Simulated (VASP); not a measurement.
Wanted: the native input for a VASP 6.6.1 run.

| Quantity | Value |
| --- | --- |
| Task | single point |
| Functional | PBEsol |
| Potentials or basis | VASP PAW PBE potentials, release 64 (Eu, Ge_d) |
| Cutoff | 520 eV |
| k mesh | 5 × 5 × 4 |
| Occupations | methfessel-paxton, width 0.3 eV |
| Spin | collinear spin, ferromagnetic start |
| Starting moments | [7.0, 0.0, 0.0] μB |
| Dipole correction | no |
| Further INCAR settings | ALGO = Normal; EDIFF = 1e-06; NBANDS = 34 |

The structure of EuGe2 lies in POSCAR:

```
EuGe2
1.0
    4.3582520000      0.0000000000      0.0000000000
   -2.1791260000      3.7743569481      0.0000000000
    0.0000000000      0.0000000000      4.2906270000
Eu Ge
1 2
Direct
    0.0000000000      0.0000000000      0.0000000000
    0.6666666667      0.3333333333      0.5157300000
    0.3333333333      0.6666666667      0.4842700000
```

The input as run:

INCAR

```
PREC = Accurate
ENCUT = 520
EDIFF = 1E-6
ISMEAR = 1
SIGMA = 0.3
LREAL = F
LASPH = T
NELM = 150
ALGO = Normal
ISIF = 2
LWAVE = F
LCHARG = F
ISPIN = 2
MAGMOM = 7 0 0
LORBIT = 11
LMAXMIX = 6
GGA = PS
NBANDS = 34
```

KPOINTS

```
regular mesh
0
Gamma
  5 5 4
```

Potentials or basis: VASP PAW PBE potentials, release 64 (Eu, Ge_d).

Run with:

```sh
$ cat potpaw_PBE.64/Eu/POTCAR potpaw_PBE.64/Ge_d/POTCAR > POTCAR
$ mpirun -np 1 vasp_std > vasp.out
```

Results of the run:

| Property | Result |
| --- | --- |
| Pressure | -2.6 GPa |
| Largest force | 0.022 eV/Å |
| Net moment | 6.86 μB per cell |
| Site moments | Eu +6.52; Ge -0.02 μB |
| Valence electrons inside the program's atomic spheres | Eu 14.68; Ge 12.36 |

Caveat: the k points lie up to 0.37 Å⁻¹ apart; the PAW data sets were made with another functional, which shifts forces and pressure a little.

Wall time 84 s on 1 thread of Intel(R) Xeon(R) Platinum 8488C (Sapphire Rapids), with other jobs on the host, peak memory 0.25 GiB.
